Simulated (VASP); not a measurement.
# AlSi16C15 (a cell with a defect) in VASP: further runs, part 2 of 2

VASP 6.6.1. The steps go on from the part before.

## (3) Relaxation of the atoms, PBE

Contents of INCAR:

```
SYSTEM = AlSi16C15
PREC = Accurate
ENCUT = 520
EDIFF = 1E-7
ISMEAR = 0
SIGMA = 0.01
LREAL = Auto
LASPH = .True.
NELM = 120
ALGO = Normal
ISIF = 2
LWAVE = .False.
LCHARG = .False.
GGA = PE
IBRION = 2
NSW = 100
EDIFFG = -0.03
NELECT = 126.0
GGA_COMPAT = .False.
NELMIN = 4
```

Contents of KPOINTS:

```
Automatic mesh
0
Gamma
  1 1 1
  0.25 0.25 0.25
```

Contents of POSCAR:

```
AlSi16C15
1.0
    6.1879230300      0.0000000600      0.0000000000
   -3.0939615600      5.3588985100      0.0000000000
    0.0000000000      0.0000000000     10.1287833600
Si C Al
16 15 1
Direct
    0.3333333300      0.1666666700      0.9378448600
    0.1666666700      0.3333333300      0.4378448600
    0.0000000000      0.0000000000      0.6879001300
    0.0000000000      0.0000000000      0.1879001300
    0.3333333300      0.6666666700      0.9378448600
    0.1666666700      0.8333333300      0.4378448600
    0.0000000000      0.5000000000      0.6879001300
    0.0000000000      0.5000000000      0.1879001300
    0.8333333300      0.1666666700      0.9378448600
    0.6666666700      0.3333333300      0.4378448600
    0.5000000000      0.0000000000      0.6879001300
    0.5000000000      0.0000000000      0.1879001300
    0.8333333300      0.6666666700      0.9378448600
    0.6666666700      0.8333333300      0.4378448600
    0.5000000000      0.5000000000      0.6879001300
    0.5000000000      0.5000000000      0.1879001300
    0.3333333300      0.1666666700      0.7498071200
    0.1666666700      0.3333333300      0.2498071200
    0.0000000000      0.0000000000      0.5004468900
    0.0000000000      0.0000000000      0.0004468900
    0.3333333300      0.6666666700      0.7498071200
    0.1666666700      0.8333333300      0.2498071200
    0.0000000000      0.5000000000      0.5004468900
    0.0000000000      0.5000000000      0.0004468900
    0.8333333300      0.1666666700      0.7498071200
    0.6666666700      0.3333333300      0.2498071200
    0.5000000000      0.0000000000      0.5004468900
    0.5000000000      0.0000000000      0.0004468900
    0.6666666700      0.8333333300      0.2498071200
    0.5000000000      0.5000000000      0.5004468900
    0.5000000000      0.5000000000      0.0004468900
    0.8333333300      0.6666666700      0.7498071200
```

Potentials or basis: VASP PAW PBE potentials, release 64 (Si, C, Al).

Run with:

```bash
> cat potpaw_PBE.64/Si/POTCAR potpaw_PBE.64/C/POTCAR potpaw_PBE.64/Al/POTCAR > POTCAR
> mpirun -np 1 vasp_std > vasp.out
```

OUTCAR:

```text
SYSTEM = AlSi16C15
   PREC = Accurate
   ENCUT = 520
   EDIFF = 1E-7
   ISMEAR = 0
   LREAL = Auto
   LASPH = .True.
   NELM = 120
   ISIF = 2
   GGA = PE
   IBRION = 2
   NSW = 100
   EDIFFG = -0.03
   NELECT = 126.0
   NELMIN = 4

 ion  position               nearest neighbor table
   1  0.333  0.167  0.938-  31 1.90  20 1.90  28 1.90  17 1.90   5 3.09   5 3.09   9 3.09   9 3.09
                            13 3.09  13 3.09  15 3.10   3 3.10  11 3.10  16 3.10   4 3.10  12 3.10
   2  0.167  0.333  0.438-  19 1.90  30 1.90  23 1.90  18 1.90   6 3.09   6 3.09  10 3.09  10 3.09
                            14 3.09  14 3.09   4 3.10  16 3.10   8 3.10   3 3.10  15 3.10   7 3.10
   3  0.000  0.000  0.688-  32 1.89  17 1.89  25 1.89  19 1.90   7 3.09   7 3.09  11 3.09  11 3.09
                            15 3.09  15 3.09  13 3.10   1 3.10   9 3.10   2 3.10  14 3.10   6 3.10
   4  0.000  0.000  0.188-  18 1.89  29 1.89  22 1.89  20 1.90   8 3.09   8 3.09  12 3.09  12 3.09
                            16 3.09  16 3.09   2 3.10  14 3.10   6 3.10  13 3.10   1 3.10   9 3.10
   5  0.333  0.667  0.938-  28 1.90  24 1.90  31 1.90  21 1.90   1 3.09   1 3.09  13 3.09  13 3.09
                             9 3.09   9 3.09  11 3.10   7 3.10  15 3.10  12 3.10   8 3.10  16 3.10
   6  0.167  0.833  0.438-  23 1.90  27 1.90  19 1.90  22 1.90   2 3.09   2 3.09  14 3.09  14 3.09
                            10 3.09  10 3.09   8 3.10  12 3.10   4 3.10   7 3.10  11 3.10   3 3.10
   7  0.000  0.500  0.688-  25 1.89  21 1.89  32 1.89  23 1.90   3 3.09   3 3.09  15 3.09  15 3.09
                            11 3.09  11 3.09   9 3.10   5 3.10  13 3.10   6 3.10  10 3.10   2 3.10
   8  0.000  0.500  0.188-  22 1.89  26 1.89  18 1.89  24 1.90   4 3.09   4 3.09  16 3.09  16 3.09
                            12 3.09  12 3.09   6 3.10  10 3.10   2 3.10   9 3.10   5 3.10  13 3.10
   9  0.833  0.167  0.938-  24 1.90  28 1.90  20 1.90  25 1.90  13 3.09  13 3.09   1 3.09   1 3.09
[... 17 lines left out ...]
  19  0.000  0.000  0.500-   2 1.90  14 1.90   6 1.90   3 1.90
  20  0.000  0.000  0.000-  13 1.90   1 1.90   9 1.90   4 1.90
  21  0.333  0.667  0.750-  11 1.89   7 1.89  15 1.89   5 1.90
  22  0.167  0.833  0.250-   8 1.89  12 1.89   4 1.89   6 1.90
[... 8 lines left out ...]
  31  0.500  0.500  0.000-   1 1.90  13 1.90   5 1.90  16 1.90
  32  0.833  0.667  0.750-   3 1.89  15 1.89   7 1.89  13 1.90

  LATTYP: Found a hexagonal cell.
 ALAT       =     6.1879230300
 C/A-ratio  =     1.6368631786

  Lattice vectors:

 A1 = (   6.1879230300,   0.0000000600,   0.0000000000)
 A2 = (  -3.0939615600,   5.3588985100,   0.0000000000)
 A3 = (   0.0000000000,   0.0000000000,  10.1287833600)

Analysis of symmetry for initial positions (statically):
=====================================================================
 Subroutine PRICEL returns:
 Original cell was already a primitive cell.

 Routine SETGRP: Setting up the symmetry group for a
 hexagonal supercell.

 Subroutine GETGRP returns: Found  6 space group operations
 (whereof  2 operations were pure point group operations)
 out of a pool of 24 trial point group operations.

The static configuration has the point symmetry C_1h.
 The point group associated with its full space group is C_3v.

Analysis of symmetry for dynamics (positions and initial velocities):
=====================================================================
 Subroutine PRICEL returns:
 Original cell was already a primitive cell.

 Routine SETGRP: Setting up the symmetry group for a
 hexagonal supercell.

 Subroutine GETGRP returns: Found  6 space group operations
 (whereof  2 operations were pure point group operations)
 out of a pool of 24 trial point group operations.

The dynamic configuration has the point symmetry C_1h.
 The point group associated with its full space group is C_3v.

[... 136 lines left out ...]
   EDIFFG = -.3E-01   stopping-criterion for IOM
   NSW    =    100    number of steps for IOM
   IBRION =      2    ionic relax: 0-MD 1-quasi-New 2-CG
   NFREE  =      1    steps in history (QN), initial steepest desc. (CG)
   ISIF   =      2    stress and relaxation
   ISYM   =      2    0-nonsym 1-usesym 2-fastsym
   POTIM  = 0.5000    time-step for ionic-motion
   TEBEG  =    0.0;   TEEND  =   0.0 temperature during run
   PSTRESS=    0.0 pullay stress
   NELECT =     126.0000    total number of electrons
   NUPDOWN=      -1.0000    fix difference up-down
   EMIN   =  10.00;   EMAX   =-10.00  energy-range for DOS
   EFERMI =   0.00;   METHOD = LEGACY
   ISMEAR =     0;   SIGMA  =   0.01  broadening in eV -4-tet -1-fermi 0-gaus
   EFERMI_NEDOS =   21; number of points for ismear=-14 and -15
   IALGO  =     38    algorithm
   IMIX   =      4    mixing-type and parameters
     AMIX     =   0.40;   BMIX     =  1.00
     AMIX_MAG =   1.60;   BMIX_MAG =  1.00
  volume/ion in A,a.u.               =      10.50        70.83
  Fermi-wavevector in a.u.,A,eV,Ry     =   1.180699  2.231197 18.967196  1.394050
  Thomas-Fermi vector in A             =   2.316986
   LORBIT       =      0    0 simple, 1 ext, 2 COOP (PROOUT), +10 PAW based schemes
   GGA     = PE    functional components
   LHFCALC =     F    Hartree Fock is set to
   AEXX    =    0.0000 exact exchange contribution
   IVDW    =     0    specifies the selected vdW correction
   LEPSILON=     F    determine dielectric tensor
   LRPA    =     F    only Hartree local field effects (RPA)
 conjugate gradient relaxation of ions
 non-spin polarized calculation
 Gauss-broadening in eV      SIGMA  =   0.01
  energy-cutoff  :      520.00
  volume of cell :      335.88
 maximum number of plane-waves:      9024
 NGX is ok and might be reduce to    48
   NGX = 23   NGY = 23   NGZ = 37

--------------------------------------- Ionic step        1  -------------------------------------------

 number of electron     126.0000005 magnetization

 Free energy of the ion-electron system (eV)
  ---------------------------------------------------
  ext. energy  EPLUGINS =         0.00000000
  ---------------------------------------------------
  free energy    TOTEN  =      -236.14012762 eV

  energy without entropy =     -236.14012762  energy(sigma->0) =     -236.14012762

------------------------ aborting loop because EDIFF is reached ----------------------------------------

  FORCE on cell =-STRESS in cart. coord.  units (eV):
  Direction    XX          YY          ZZ          XY          YZ          ZX
  --------------------------------------------------------------------------------------
  -------------------------------------------------------------------------------------
  Total       17.5140916     17.5140916     23.2821288      0.0000000      0.0000000      0.0000000
  in kB       83.5450030     83.5450030    111.0594579      0.0000001      0.0000000      0.0000000
  external PRESSURE =      92.7164880 kB  Pullay stress =       0.0000000 kB
[... 179 lines left out ...]
  FREE ENERGIE OF THE ION-ELECTRON SYSTEM (eV)
  ---------------------------------------------------
  free  energy   TOTEN  =      -242.1151472264 eV

  energy  without entropy=     -242.1151472235  energy(sigma->0) =     -242.11514722

[... ionic steps 4 to 18 ...]

--------------------------------------- Ionic step       19  -------------------------------------------

 number of electron     126.0000000 magnetization

------------------------ aborting loop because EDIFF is reached ----------------------------------------
[... 127 lines left out ...]
--------------------------------------- Ionic step       21  -------------------------------------------

 number of electron     126.0000000 magnetization

 Free energy of the ion-electron system (eV)
  ---------------------------------------------------
  ext. energy  EPLUGINS =         0.00000000
  ---------------------------------------------------
  free energy    TOTEN  =      -242.89402787 eV

  energy without entropy =     -242.89402787  energy(sigma->0) =     -242.89402787

 E-fermi :   9.0964     XC(G=0): -11.3224

 val. band max:        9.0042081048   @ k =   0.2500   0.2500   0.2500
 cond. band min:       9.2415802822   @ k =   0.2500   0.2500   0.2500
 fundamental gap:      0.2373721774
 Fermi energy:         9.0963720269

 k-point     1 :       0.2500    0.2500    0.2500
  band No.  band energies     occupation
      1      -6.5182      2.00000
      2      -5.8756      2.00000
      3      -5.5619      2.00000
      4      -5.2391      2.00000
      5      -4.9335      2.00000
      6      -4.8026      2.00000
[... 67 lines left out ...]
     74      13.6092      0.00000
     75      13.6829      0.00000
 [bands above 75 left out]

------------------------ aborting loop because EDIFF is reached ----------------------------------------

  FORCE on cell =-STRESS in cart. coord.  units (eV):
  Direction    XX          YY          ZZ          XY          YZ          ZX
  --------------------------------------------------------------------------------------
  -------------------------------------------------------------------------------------
  Total        0.4134804      0.4134804     28.4980095      0.0000000     -0.0000000      0.0000000
  in kB        1.9723672      1.9723672    135.9400387      0.0000000     -0.0000000      0.0000000
  external PRESSURE =      46.6282577 kB  Pullay stress =       0.0000000 kB
[... 47 lines left out ...]
  FREE ENERGIE OF THE ION-ELECTRON SYSTEM (eV)
  ---------------------------------------------------
  free  energy   TOTEN  =      -242.8940278704 eV

  energy  without entropy=     -242.8940278704  energy(sigma->0) =     -242.89402787

 reached required accuracy - stopping structural energy minimisation
```

Wall time 26 min (1 thread of Oxide Virtual Turin-like, shared host); peak memory 0.45 GiB.

Results:

```
Free energy                  : -242.8940 eV
Energy gained by relaxing    : 211.1 meV/atom
Ionic steps                  : 21
Largest force after relaxing : 0.024 eV/Å
```

Forces on the atoms (eV/Å):
```
Si   0.007 -0.004  0.003
Si   0.000  0.000  0.024
Si   0.000 -0.010  0.010
Si   0.000 -0.006 -0.004
Si   0.000  0.008  0.003
Si   0.000  0.000  0.002
Si  -0.009  0.005  0.010
Si  -0.005  0.003 -0.004
Si  -0.007 -0.004  0.003
Si   0.000  0.000  0.002
Si   0.000  0.000  0.003
Si   0.000  0.000 -0.001
Si   0.000  0.000  0.008
Si   0.000  0.000  0.002
Si   0.009  0.005  0.010
Si   0.005  0.003 -0.004
C    0.002 -0.001 -0.013
C    0.000  0.000 -0.002
C    0.000  0.004 -0.006
C    0.000  0.001  0.006
C    0.000  0.002 -0.013
C   -0.002 -0.001 -0.011
C    0.003 -0.002 -0.006
C    0.001  0.000  0.006
C   -0.002 -0.001 -0.013
C    0.000  0.003 -0.011
C    0.000  0.000 -0.018
C    0.000  0.000  0.024
C    0.002 -0.001 -0.011
C   -0.003 -0.002 -0.006
C   -0.001  0.000  0.006
Al   0.000  0.000  0.006
```

Step by step:
```
step  energy change (eV)  largest force (eV/Å)  pressure (GPa)
   1              0.0000               11.6120            9.27
   2             -3.4881                5.1475            5.78
   3             -5.9750                1.9551            5.13
   4             -5.9783                1.9171            5.15
   5             -6.4772                1.2960            4.65
   6             -6.4815                1.4050            4.64
   7             -6.6631                0.7361            4.76
   8             -6.6652                0.5821            4.74
   9             -6.7304                0.4675            4.68
  10             -6.7313                0.3945            4.68
  11             -6.7441                0.3354            4.68
  12             -6.7466                0.1648            4.68
  13             -6.7507                0.0978            4.69
  14             -6.7508                0.1259            4.70
  15             -6.7525                0.0855            4.69
  16             -6.7526                0.0707            4.68
  17             -6.7534                0.0589            4.68
  18             -6.7534                0.0459            4.68
  19             -6.7537                0.0466            4.66
  20             -6.7537                0.0467            4.66
  21             -6.7539                0.0239            4.66
```

Final structure:
```cif
data_structure
_symmetry_space_group_name_H-M 'P 1'
_symmetry_Int_Tables_number 1
_cell_length_a 6.1879
_cell_length_b 6.1879
_cell_length_c 10.1288
_cell_angle_alpha 90.000
_cell_angle_beta 90.000
_cell_angle_gamma 120.000
_cell_volume 335.88
loop_
_atom_site_label
_atom_site_type_symbol
_atom_site_fract_x
_atom_site_fract_y
_atom_site_fract_z
_atom_site_occupancy
Si1 Si 0.33230 0.16770 0.94228 1
Si2 Si 0.16667 0.33333 0.42510 1
Si3 Si 0.02540 0.05081 0.66964 1
Si4 Si 0.00191 0.00382 0.19190 1
Si5 Si 0.33230 0.66460 0.94228 1
Si6 Si 0.16963 0.83482 0.43473 1
Si7 Si 0.02540 0.47460 0.66964 1
Si8 Si 0.00191 0.49809 0.19190 1
Si9 Si 0.83540 0.16770 0.94228 1
Si10 Si 0.66518 0.33037 0.43473 1
Si11 Si 0.50000 0.00000 0.68677 1
Si12 Si 0.50000 0.00000 0.18689 1
Si13 Si 0.83333 0.66667 0.97452 1
Si14 Si 0.66518 0.83482 0.43473 1
Si15 Si 0.44919 0.47460 0.66964 1
Si16 Si 0.49618 0.49809 0.19190 1
C1 C 0.33510 0.16490 0.75309 1
C2 C 0.16667 0.33333 0.24840 1
C3 C 0.00316 0.00631 0.49072 1
C4 C 0.00525 0.01051 0.00922 1
C5 C 0.33510 0.67020 0.75309 1
C6 C 0.16800 0.83400 0.25008 1
C7 C 0.00316 0.49684 0.49072 1
C8 C 0.00525 0.49475 0.00922 1
C9 C 0.82980 0.16490 0.75309 1
C10 C 0.66600 0.33200 0.25008 1
C11 C 0.50000 0.00000 0.50162 1
C12 C 0.50000 0.00000 0.99984 1
C13 C 0.66600 0.83400 0.25008 1
C14 C 0.49369 0.49684 0.49072 1
C15 C 0.48949 0.49475 0.00922 1
Al1 Al 0.83333 0.66667 0.75986 1
```

Caveat: the k points lie up to 1.17 Å⁻¹ apart, too coarse for converged energies, forces and pressures; the cell carries a net charge on a neutralising background, which shifts energy and pressure; the cell is charged against a uniform background, so pressure and absolute levels hang on convention.
